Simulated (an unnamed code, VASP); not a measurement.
# MoP in two plane-wave programs, part 2 of 2

One calculation is typed for both programs; each brings its own data sets. How far apart do they land? The cell is taken from a series of runs on this material, whose earlier steps may have relaxed, scaled, displaced or heated it; both programs get it as it stands.

VASP 6.6.1 and the unnamed code.

So far: The starting structure; the unnamed code: relaxation of cell and atoms, RPBE; VASP: relaxation of cell and atoms, RPBE; Side by side.

**5. The unnamed code: zone-centre phonons, RPBE**

Level of this step: the unnamed code beside VASP: Kohn-Sham DFT, plane waves, RPBE (unnamed code).

Second derivatives magnify differences that forces hide, and they need a tight electronic threshold.

The cell is taken from a series of runs on this material, whose earlier steps may have relaxed, scaled, displaced or heated it; both programs get it as it stands.

File input.yaml:

```yaml
crystal:
  lattice:
    - [3.256783941, 0.0, 0.0]
    - [-1.6283919705, 2.8204576276, 0.0]
    - [0.0, 0.0, 3.2064580315]
  atoms:
    - { symbol: Mo, position: [0.0, 0.0, 0.0] }
    - { symbol: P, position: [0.3333333333, 0.6666666667, 0.5] }
kpoints:
  mp_grid: { grid: [15, 15, 12] }
hamiltonian:
  xc: rpbe
scf:
  occupations: { method: methfessel_paxton, width: 0.15 }
output:
  eigenvalues: true
phonons:
  method: dfpt
```

Command:

```
$ dft run input.yaml --threads 4 --pin off --max-ram 7168MiB --backend cpu --events-out ev --progress --plain --runs-dir out
```

Numbers of over 12 decimals in the logs are rounded to 6 here.

What it wrote:

```text
zone centre: on kpoints.mp_grid the ground state, and the responses unless they are solved on pairs of k-points, stand on 448 of the mesh's 2700 k-points, reduced under 4 symmetry operations, with k and −k counted as one. Each operation leaves every solved displacement unchanged or reverses it
[...]
Crystal: 2 atoms, lattice volume = 29.453 Å³
[...]
k mesh reduced under 4 symmetry operations, with k and −k counted as one. Each operation leaves every solved displacement unchanged or reverses it
  ASR residual: 4.332e-5 → 0.000e0 eV/Å²; symmetrization residual: 5.414e-6 eV/Å²
  ASR residual per site (eV/Å²): 4.33e-5 4.82e-6
  Γ frequencies (cm⁻¹): 0.00 0.00 0.00 382.49 388.75 388.75
  non-analytic LO–TO correction: not included (Born effective charges unavailable; polar crystals: no LO–TO splitting at Γ)
[key lines of the parts left out:]
SCF converged after 8 iterations
Free energy (F): -5723.239278 eV
Fermi energy:    16.803951 eV
```

Wall time 17 s (4 threads of Arm Neoverse V2, shared host); peak memory 0.78 GiB.

**6. VASP: zone-centre phonons, RPBE**

The same cell, functional, mesh and smearing now go to VASP, with its own data sets.

File INCAR:

```
SYSTEM = MoP
PREC = Accurate
ENCUT = 500
EDIFF = 1E-08
NELM = 120
ISMEAR = 1
SIGMA = 0.15
LREAL = .FALSE.
ALGO = Normal
GGA = RP
NBANDS = 15
LASPH = .TRUE.
LORBIT = 11
LWAVE = .FALSE.
LCHARG = .FALSE.
ISIF = 2
IBRION = 8
GGA_COMPAT = .FALSE.
KPAR = 2
```

File POSCAR:

```
MoP
1.0
    3.2567839410      0.0000000000      0.0000000000
   -1.6283919705      2.8204576276      0.0000000000
    0.0000000000      0.0000000000      3.2064580315
Mo P
1 1
Direct
    0.0000000000      0.0000000000      0.0000000000
    0.3333333333      0.6666666667      0.5000000000
```

File KPOINTS:

```
Automatic mesh
0
Gamma
15 15 12
0 0 0
```

The projector-augmented-wave data sets are Mo_sv and P (PBE family, release 64).

Command:

```
$ mpirun -np 2 vasp_std
```

What it wrote:

```text
[banner, memory and clock lines left out]
running    2 mpi-ranks, on    1 nodes
[...]
[... a notice as in an earlier step ...]

 LDA part: xc-table for (Slater+PW92), standard interpolation
 POSCAR, INCAR and KPOINTS ok, starting setup
[...]
entering main loop
       N       E                     dE             d eps       ncg     rms          rms(c)
DAV:   1     0.115907112560E+03    0.11591E+03   -0.97617E+03  5686   0.117E+03
DAV:   2    -0.153122382715E+02   -0.13122E+03   -0.12819E+03  7028   0.318E+02
DAV:   3    -0.176812526953E+02   -0.23690E+01   -0.23579E+01  6888   0.413E+01
DAV:   4    -0.176927070078E+02   -0.11454E-01   -0.11452E-01  6937   0.327E+00
[...]
DAV:  14    -0.166988128825E+02    0.11146E-07   -0.48160E-09  4734   0.558E-04    0.261E-04
DAV:  15    -0.166988128955E+02   -0.13049E-07   -0.96830E-10  3045   0.301E-04    0.159E-04
DAV:  16    -0.166988129005E+02   -0.49822E-08   -0.35127E-10  3010   0.174E-04
   1 F= -.16698813E+02 E0= -.16698430E+02  d E =-.114875E-02
[...]
RMM:   7    -0.427221874463E-01   -0.26844E-05    0.38139E-07 38426   0.116E-03    0.390E-04
RMM:   8    -0.427220753211E-01    0.11213E-06    0.50143E-08 43153   0.277E-04    0.139E-04
RMM:   9    -0.427220782676E-01   -0.29466E-08   -0.29831E-08 39966   0.655E-05    0.575E-06
 first order change of Fermi-energy   0.38756E-04
 force on displaced ion       2 direction 1 : -12.990  -0.000   0.000
 Linear response progress:
  Degree of freedom:   4/  4
       N       E                     dE             d eps       ncg     rms          rms(c)
RMM:   1    -0.565540607667E-01   -0.56554E-01   -0.33898E-02 20191   0.155E+00
RMM:   2    -0.475382792633E-01    0.90158E-02   -0.38007E-03 13649   0.366E-01    0.122E-01
RMM:   3    -0.478135617552E-01   -0.27528E-03   -0.45140E-04 13219   0.117E-01    0.562E-02
RMM:   4    -0.481848405540E-01   -0.37128E-03   -0.17483E-04 14005   0.765E-02    0.161E-02
[...]
RMM:  10    -0.482297006232E-01    0.98710E-07    0.93215E-09 14195   0.405E-05    0.950E-06
RMM:  11    -0.482297571239E-01   -0.56501E-07   -0.41505E-09 13605   0.212E-05    0.139E-06
RMM:  12    -0.482297521447E-01    0.49792E-08    0.14262E-08 14242   0.531E-06    0.359E-07
 first order change of Fermi-energy  -0.64141E-03
 force on displaced ion       2 direction 3 :   0.000  -0.000 -12.557
 Linear response finished
```

From OUTCAR (step 6):

```text
  Total       -0.0126539     -0.0126539     -0.0291465     -0.0000000      0.0000000      0.0000000
  in kB       -0.6883357     -0.6883357     -1.5854859     -0.0000000      0.0000000      0.0000000
  external PRESSURE =      -0.9873858 kB  Pullay stress =       0.0000000 kB

 POSITION                                       TOTAL-FORCE (eV/Angst)
 -----------------------------------------------------------------------------------
      0.00000      0.00000      0.00000        -0.000000      0.000000      0.000000
     -0.00000      1.88031      1.60323         0.000000     -0.000000      0.000000
 -----------------------------------------------------------------------------------
    total drift:                               -0.000000      0.000000      0.000000

[... 1 part as in an earlier step ...]

[... 1 further part left out ...]
```

**7. Comparison**

The two programs side by side:

```tsv
quantity	unnamed code	VASP	difference
optical mode 1 (cm⁻¹)	382.5	381.9	+0.15 %
optical mode 2 to 3 (cm⁻¹)	388.8	388.4	+0.08 %
```

Modes are paired by rising frequency, not by their patterns, so a pair may set unlike modes beside each other; they are those without the splitting of longitudinal modes.

**8. Results**

| Item | Value |
| --- | --- |
| difference in volume (relaxation of cell and atoms, RPBE) | 0.048 % |
| r.m.s. difference of the optical zone-centre modes, each program's sorted by frequency (zone-centre phonons, RPBE) | 0.42 cm⁻¹ |

**Reading.** The difference in volume is 0.048 % (relaxation of cell and atoms, RPBE), within the 1.2 % picked in this series as the mark of a large difference, as far as the stopping tolerances let one tell. 1 further pair of this series is not shown here. How closely two codes agree says nothing of how well the functional describes the real material.

[Lines on the potential files, build, host, timing and source positions are cut from VASP's logs without a mark.]

[Logs are printed without paths, hosts, clocks, repeated set-up lines and the standing remarks that a program may print on its own settings, such as how far it seeks lower states.]

[Hosts, paths, dates, database ids (printed as entryN), source tags and the programs' standing remarks are cut or masked in the printed files.]

[VASP runs that did not converge can be left out without a line of their own.]
